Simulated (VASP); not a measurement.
# Ti17SiO36 (a cell with a defect) in VASP: single point with PBE

Aim: the single point of Ti17SiO36 (a cell with a defect) with PBE.

Everything below comes from runs of VASP 6.6.1. Logs are shortened: lines on timing, memory, paths and dates and some standing lists are left out, and cuts for length are marked.

### Step 1. The cell of the first run

The cell holds a defect, 54 atoms: a = 9.331 Å, b = 9.331 Å, c = 9.331 Å, α = 105.07°, β = 105.07°, γ = 118.70°.

### Step 2. Single point, PBE

INCAR

```
SYSTEM = Ti17SiO36
ALGO     = Normal         ! electronic algorithm
EDIFF    = 1E-6           ! SCF threshold, eV
ENCUT    = 520            ! plane-wave cutoff, eV
GGA      = PE             ! functional
ISIF     = 2              ! what is computed and relaxed
ISMEAR   = 0              ! smearing method
LASPH    = .TRUE.         ! aspherical terms in the spheres
LCHARG   = .FALSE.        ! write CHGCAR
LREAL    = Auto         
LUSENCCL = .FALSE.      
LWAVE    = .FALSE.        ! write WAVECAR
NBANDS   = 245            ! bands
NELM     = 100            ! most SCF steps
PREC     = Accurate       ! precision mode
SIGMA    = 0.01           ! smearing width, eV
```

KPOINTS

```
k-points
0
G
  2 2 2
  0 0 0
```

POSCAR

```
Ti17SiO36
1.0
   -5.6763000000      5.6763000000      4.7573000000
    5.6763000000     -5.6763000000      4.7573000000
    5.6763000000      5.6763000000     -4.7573000000
Si Ti O
1 17 36
Direct
    0.0000000000      0.0000000000      0.0000000000
    0.6660563195      0.6660563195      0.3321126389
    0.3339436805      0.3339436805      0.6678873611
    0.3339436805      0.6660563195      0.0000000000
    0.0015972795      0.3312679074      0.3296706279
    0.6687320926     -0.0015972795      0.6703293721
    0.6660563195      0.3339436805      0.0000000000
    0.3280733483     -0.0015972795      0.3296706279
    0.0015972795      0.6719266517      0.6703293721
    0.4106450018      0.2455434993      0.1651015025
    0.0830706979      0.9169293021      0.5000000000
    0.7544565007      0.5893549982      0.8348984975
    0.7544565007      0.9195580033      0.1651015025
    0.4169293021      0.5830706979      0.5000000000
    0.0804419967      0.2455434993      0.8348984975
    0.0830706979      0.5830706979      0.1661413958
    0.7500000000      0.2500000000      0.5000000000
    0.4169293021      0.9169293021      0.8338586042
    0.1864874718      0.1864874718      0.0000000000
    0.8762423349      0.8748247043      0.3312565661
    0.5435681383      0.5449857689      0.6687434339
    0.5435681383      0.8748247043     -0.0014176306
    0.2085885185      0.5424424207      0.3338539022
    0.8754747626      0.2060501621      0.6694246005
    0.8762423349      0.5449857689      0.0014176306
    0.5366255616      0.2060501621      0.3305753995
    0.2085885185      0.8747346163      0.6661460978
    0.6176711567      0.4544994151      0.1631717416
    0.2933356710      0.1264295397      0.5021156210
    0.9683605820      0.8080512441      0.8396906621
    0.9683605820      0.1286699199      0.1603093379
    0.6243139186      0.7912200500      0.4978843790
    0.2913276735      0.4544994151      0.8368282584
    0.2933356710      0.7912200500      0.1669061314
    0.9571493393      0.4571493393      0.5000000000
    0.6243139186      0.1264295397      0.8330938686
    0.1919487559      0.0316394180      0.1603093379
    0.8735704603      0.7066643290      0.4978843790
    0.5455005849      0.3823288433      0.8368282584
    0.5455005849      0.7086723265      0.1631717416
    0.2087799500      0.3756860814      0.5021156210
    0.8713300801      0.0316394180      0.8396906621
    0.8735704603      0.3756860814      0.1669061314
    0.5428506607      0.0428506607      0.5000000000
    0.2087799500      0.7066643290      0.8330938686
    0.8135125282      0.8135125282      0.0000000000
    0.4550142311      0.4564318617      0.3312565661
    0.1251752957      0.1237576651      0.6687434339
    0.1251752957      0.4564318617      0.0014176306
    0.7939498379      0.1245252374      0.3305753995
    0.4575575793      0.7914114815      0.6661460978
    0.4550142311      0.1237576651     -0.0014176306
    0.1252653837      0.7914114815      0.3338539022
    0.7939498379      0.4633744384      0.6694246005
```

Potentials or basis: VASP PAW PBE potentials, release 64 (Si, Ti_sv, O).

Started as:

```console
cat potpaw_PBE.64/Si/POTCAR potpaw_PBE.64/Ti_sv/POTCAR potpaw_PBE.64/O/POTCAR > POTCAR
mpirun -np 1 vasp_std > vasp.out
```

OUTCAR:

```text
SYSTEM = Ti17SiO36
   EDIFF = 1E-6
   ENCUT = 520
   GGA = PE
   ISIF = 2
   ISMEAR = 0
   LASPH = .TRUE.
   LREAL = Auto
   NELM = 100
   PREC = Accurate

 ion  position               nearest neighbor table
   1  0.000  0.000  0.000-  19 1.77  46 1.77  42 1.84  31 1.84  30 1.84  37 1.84  13 3.00  15 3.00
                            10 3.00  12 3.00
   2  0.666  0.666  0.332-  38 1.93  32 1.93  40 1.93  28 1.93  20 2.00  47 2.00
   3  0.334  0.334  0.668-  29 1.93  41 1.93  33 1.93  39 1.93  48 2.00  21 2.00
   4  0.334  0.666  0.000-  34 1.93  45 1.93  40 1.93  33 1.93  22 2.00  49 2.00
   5  0.002  0.331  0.330-  41 1.94  43 1.94  31 1.95  23 1.97  50 1.98  35 1.98
   6  0.669  0.998  0.670-  32 1.94  36 1.94  42 1.95  51 1.97  24 1.98  44 1.98
   7  0.666  0.334  0.000-  36 1.93  43 1.93  39 1.93  28 1.93  25 2.00  52 2.00
   8  0.328  0.998  0.330-  29 1.94  34 1.94  37 1.95  53 1.97  26 1.98  44 1.98
   9  0.002  0.672  0.670-  38 1.94  45 1.94  30 1.95  27 1.97  54 1.98  35 1.98
  10  0.411  0.246  0.165-  26 1.92  52 1.94  47 1.94  19 1.96  28 1.99  37 2.04   1 3.00
  11  0.083  0.917  0.500-  20 1.93  48 1.93  27 1.94  53 1.94  29 1.99  38 1.99
  12  0.754  0.589  0.835-  54 1.92  25 1.94  21 1.94  46 1.96  39 1.99  30 2.04   1 3.00
  13  0.754  0.920  0.165-  50 1.92  22 1.94  20 1.94  46 1.96  40 1.99  31 2.04   1 3.00
  14  0.417  0.583  0.500-  21 1.93  47 1.93  23 1.94  51 1.94  32 1.99  41 1.99
  15  0.080  0.246  0.835-  24 1.92  49 1.94  48 1.94  19 1.96  33 1.99  42 2.04   1 3.00
  16  0.083  0.583  0.166-  49 1.93  25 1.93  53 1.94  23 1.94  34 1.99  43 1.99
  17  0.750  0.250  0.500-  24 1.97  26 1.97  50 1.97  54 1.97  35 1.97  44 1.97
[... 35 lines left out ...]
  53  0.125  0.791  0.334-  16 1.94  11 1.94   8 1.97
  54  0.794  0.463  0.669-  12 1.92  17 1.97   9 1.98

  LATTYP: Found a body centered tetragonal cell.
 ALAT       =    11.3526000000
 C/A-ratio  =     0.8380987615

  Lattice vectors:

 A1 = (  -5.6763000000,   5.6763000000,   4.7573000000)
 A2 = (   5.6763000000,  -5.6763000000,   4.7573000000)
 A3 = (   5.6763000000,   5.6763000000,  -4.7573000000)

Analysis of symmetry for initial positions (statically):
=====================================================================
 Subroutine PRICEL returns:
 Original cell was already a primitive cell.

 Routine SETGRP: Setting up the symmetry group for a
 body centered tetragonal supercell.

 Subroutine GETGRP returns: Found  8 space group operations
 (whereof  8 operations were pure point group operations)
 out of a pool of 16 trial point group operations.

The static configuration has the point symmetry D_2d.

Analysis of symmetry for dynamics (positions and initial velocities):
=====================================================================
 Subroutine PRICEL returns:
 Original cell was already a primitive cell.

 Routine SETGRP: Setting up the symmetry group for a
 body centered tetragonal supercell.

 Subroutine GETGRP returns: Found  8 space group operations
 (whereof  8 operations were pure point group operations)
 out of a pool of 16 trial point group operations.

The dynamic configuration has the point symmetry D_2d.

 Subroutine INISYM returns: Found  8 space group operations
 (whereof  8 operations are pure point group operations),
 and found     1 'primitive' translations

----------------------------------------------------------------------------------------

                                     Primitive cell

  volume of cell :     613.1281

  direct lattice vectors                    reciprocal lattice vectors
    -5.676300000  5.676300000  4.757300000     0.000000000  0.088085549  0.105101633
     5.676300000 -5.676300000  4.757300000     0.088085549  0.000000000  0.105101633
     5.676300000  5.676300000 -4.757300000     0.088085549  0.088085549  0.000000000

  length of vectors
     9.331273582  9.331273582  9.331273582     0.137132845  0.137132845  0.124571778

  position of ions in fractional coordinates (direct lattice)
     0.000000000  0.000000000  0.000000000
     0.666056320  0.666056320  0.332112639
     0.333943680  0.333943680  0.667887361
[... 120 lines left out ...]
     0.000000000  0.044042774  0.052550817     0.500000000  0.000000000  0.000000000
     0.044042774  0.000000000  0.052550817     0.000000000  0.500000000  0.000000000
     0.044042774  0.044042774  0.000000000     0.000000000  0.000000000  0.500000000

  Length of vectors
     0.068566423  0.068566423  0.062285889

  Shift w.r.t. Gamma in fractional coordinates (k-lattice)
     0.000000000  0.000000000  0.000000000

 Subroutine IBZKPT returns following result:
 ===========================================

 Found      4 irreducible k-points:

 Following reciprocal coordinates:
            Coordinates               Weight
  0.000000  0.000000  0.000000      1.000000
  0.500000  0.000000  0.000000      4.000000
  0.500000  0.500000  0.000000      2.000000
  0.500000  0.500000  0.500000      1.000000
   k-points           NKPTS =      4   k-points in BZ     NKDIM =      4   number of bands    NBANDS=    245
   number of dos      NEDOS =    301   number of ions     NIONS =     54
   total plane-waves  NPLWV = 343000
   dimension x,y,z NGX =    70 NGY =   70 NGZ =   70
   dimension x,y,z NGXF=   140 NGYF=  140 NGZF=  140
   ions per type =               1  17  36
   NGX,Y,Z   is equivalent  to a cutoff of  12.47, 12.47, 12.47 a.u.
   NGXF,Y,Z  is equivalent  to a cutoff of  24.94, 24.94, 24.94 a.u.
 SYSTEM =  Ti17SiO36
   PREC   = accura    normal or accurate (medium, high low for compatibility)
   ISTART =      0    job   : 0-new  1-cont  2-samecut
   ICHARG =      2    charge: 1-file 2-atom 10-const
   ISPIN  =      1    spin polarized calculation?
   LNONCOLLINEAR =      F non collinear calculations
   LSORBIT =      F    spin-orbit coupling
   LASPH  =      T    aspherical Exc in radial PAW
   ENCUT  =  520.0 eV  38.22 Ry    6.18 a.u.  17.35 17.35 17.35*2*pi/ulx,y,z
   NELM   =    100;   NELMIN=  2; NELMDL= -5     # of ELM steps
   EDIFF  = 0.1E-05   stopping-criterion for ELM
   LREAL  =      T    real-space projection
   EDIFFG = 0.1E-04   stopping-criterion for IOM
   NSW    =      0    number of steps for IOM
   IBRION =     -1    ionic relax: 0-MD 1-quasi-New 2-CG
   NFREE  =      0    steps in history (QN), initial steepest desc. (CG)
   ISIF   =      2    stress and relaxation
   ISYM   =      2    0-nonsym 1-usesym 2-fastsym
   POTIM  = 0.5000    time-step for ionic-motion
   TEBEG  =    0.0;   TEEND  =   0.0 temperature during run
   PSTRESS=    0.0 pullay stress
   NELECT =     424.0000    total number of electrons
   NUPDOWN=      -1.0000    fix difference up-down
   EMIN   =  10.00;   EMAX   =-10.00  energy-range for DOS
   EFERMI =   0.00;   METHOD = LEGACY
   ISMEAR =     0;   SIGMA  =   0.01  broadening in eV -4-tet -1-fermi 0-gaus
   EFERMI_NEDOS =   21; number of points for ismear=-14 and -15
   IALGO  =     38    algorithm
   IMIX   =      4    mixing-type and parameters
     AMIX     =   0.40;   BMIX     =  1.00
     AMIX_MAG =   1.60;   BMIX_MAG =  1.00
  volume/ion in A,a.u.               =      11.35        76.62
  Fermi-wavevector in a.u.,A,eV,Ry     =   1.447704  2.735763 28.515720  2.095846
  Thomas-Fermi vector in A             =   2.565628
   LORBIT       =      0    0 simple, 1 ext, 2 COOP (PROOUT), +10 PAW based schemes
   GGA     = PE    functional components
   LHFCALC =     F    Hartree Fock is set to
   AEXX    =    0.0000 exact exchange contribution
   IVDW    =     0    specifies the selected vdW correction
   LEPSILON=     F    determine dielectric tensor
   LRPA    =     F    only Hartree local field effects (RPA)
 non-spin polarized calculation
 Gauss-broadening in eV      SIGMA  =   0.01
  energy-cutoff  :      520.00
  volume of cell :      613.13
 maximum number of plane-waves:     16554
 NGX is ok and might be reduce to    70
   NGX = 35   NGY = 35   NGZ = 35

 number of electron     424.0000019 magnetization

 Free energy of the ion-electron system (eV)
  ---------------------------------------------------
  ext. energy  EPLUGINS =         0.00000000
  ---------------------------------------------------
  free energy    TOTEN  =      -480.40187339 eV

  energy without entropy =     -480.40187339  energy(sigma->0) =     -480.40187339

 E-fermi :   3.5869     XC(G=0): -10.7045

 val. band max:        3.4487448263   @ k =   0.5000   0.5000   0.0000
 cond. band min:       5.5223540681   @ k =   0.0000   0.0000   0.0000
 fundamental gap:      2.0736092418
 Fermi energy:         3.5868629117

 k-point     1 :       0.0000    0.0000    0.0000
  band No.  band energies     occupation
      1     -53.1944      2.00000
      2     -53.0514      2.00000
      3     -53.0421      2.00000
      4     -53.0421      2.00000
      5     -53.0391      2.00000
      6     -53.0315      2.00000
[... 897 lines left out ...]
    223       6.5538      0.00000
    224       6.6017      0.00000
 [bands above 224 left out]

------------------------ aborting loop because EDIFF is reached ----------------------------------------

  FORCE on cell =-STRESS in cart. coord.  units (eV):
  Direction    XX          YY          ZZ          XY          YZ          ZX
  --------------------------------------------------------------------------------------
  -------------------------------------------------------------------------------------
  Total        9.3294714      9.3294714     13.3870689      0.0000000     -0.0000000      0.0000000
  in kB       24.3790293     24.3790293     34.9820187      0.0000000     -0.0000000      0.0000000
  external PRESSURE =      27.9133591 kB  Pullay stress =       0.0000000 kB

 VOLUME and BASIS-vectors are now :
 -----------------------------------------------------------------------------
  energy-cutoff  :      520.00
  volume of cell :      613.13
      direct lattice vectors                 reciprocal lattice vectors
    -5.676300000  5.676300000  4.757300000     0.000000000  0.088085549  0.105101633
     5.676300000 -5.676300000  4.757300000     0.088085549  0.000000000  0.105101633
     5.676300000  5.676300000 -4.757300000     0.088085549  0.088085549  0.000000000

 POSITION                                       TOTAL-FORCE (eV/Angst)
 -----------------------------------------------------------------------------------
      0.00000      0.00000      0.00000        -0.000000     -0.000000      0.000000
      1.88517      1.88517      4.75730        -0.010831     -0.010831     -0.000000
      3.79113      3.79113     -0.00000         0.010831      0.010831      0.000000
      1.88517     -1.88517      4.75730        -0.010831      0.010831      0.000000
      3.74262      0.00000      0.01520         0.002247      0.000000     -0.010731
      5.67630      1.93368      4.74210        -0.000000     -0.002247      0.010731
[... 46 lines left out ...]
      5.67630     -1.88619      2.77266        -0.000000      0.001889     -0.024768
      1.92341      5.67630      2.79682        -0.012443      0.000000     -0.020915
 -----------------------------------------------------------------------------------
    total drift:                               -0.000010      0.000010      0.000000

  FREE ENERGIE OF THE ION-ELECTRON SYSTEM (eV)
  ---------------------------------------------------
  free  energy   TOTEN  =      -480.4018733882 eV

  energy  without entropy=     -480.4018733882  energy(sigma->0) =     -480.40187339
```

Run time: 4 min. Hardware: 1 × NVIDIA H100 80GB with 1 thread of Intel Xeon Platinum 8481C at 2.70GHz (Sapphire Rapids), shared host; peak memory 1.7 GiB.

Results:

```yaml
Free_energy: -480.4019 eV
Pressure: 2.8 GPa
Largest_force: 0.042 eV/Å
Band_gap_on_the_k_mesh: 2.07 eV
```

Forces in eV/Å, atoms in the order of the input:
```
Si   0.000  0.000  0.000
Ti  -0.011 -0.011  0.000
Ti   0.011  0.011  0.000
Ti  -0.011  0.011  0.000
Ti   0.002  0.000 -0.011
Ti   0.000 -0.002  0.011
Ti   0.011 -0.011  0.000
Ti   0.000  0.002  0.011
Ti  -0.002  0.000 -0.011
Ti   0.000 -0.012  0.007
Ti   0.002 -0.002  0.000
Ti   0.012  0.000 -0.007
Ti  -0.012  0.000 -0.007
Ti  -0.002  0.002  0.000
Ti   0.000  0.012  0.007
Ti  -0.002 -0.002  0.000
Ti   0.000  0.000  0.000
Ti   0.002  0.002  0.000
O    0.000  0.000  0.003
O   -0.003 -0.003  0.019
O    0.003  0.003  0.019
O   -0.003  0.003  0.019
O    0.002  0.000  0.025
O    0.000 -0.012  0.021
O    0.003 -0.003  0.019
O    0.000  0.012  0.021
O   -0.002  0.000  0.025
O    0.000 -0.003  0.023
O   -0.003  0.001  0.025
O    0.035  0.000  0.023
O   -0.035  0.000  0.023
O    0.003 -0.001  0.025
O    0.000  0.003  0.023
O    0.003  0.001  0.025
O    0.000  0.000  0.033
O   -0.003 -0.001  0.025
O    0.000 -0.035 -0.023
O   -0.001  0.003 -0.025
O    0.003  0.000 -0.023
O   -0.003  0.000 -0.023
O    0.001 -0.003 -0.025
O    0.000  0.035 -0.023
O    0.001  0.003 -0.025
O    0.000  0.000 -0.033
O   -0.001 -0.003 -0.025
O    0.000  0.000 -0.003
O   -0.003 -0.003 -0.019
O    0.003  0.003 -0.019
O   -0.003  0.003 -0.019
O    0.012  0.000 -0.021
O    0.000 -0.002 -0.025
O    0.003 -0.003 -0.019
O    0.000  0.002 -0.025
O   -0.012  0.000 -0.021
```

Stress tensor (GPa, compression positive):
```
2.44 0.00 0.00
0.00 2.44 0.00
0.00 0.00 3.50
```

Caveat: the k points lie up to 0.43 Å⁻¹ apart.
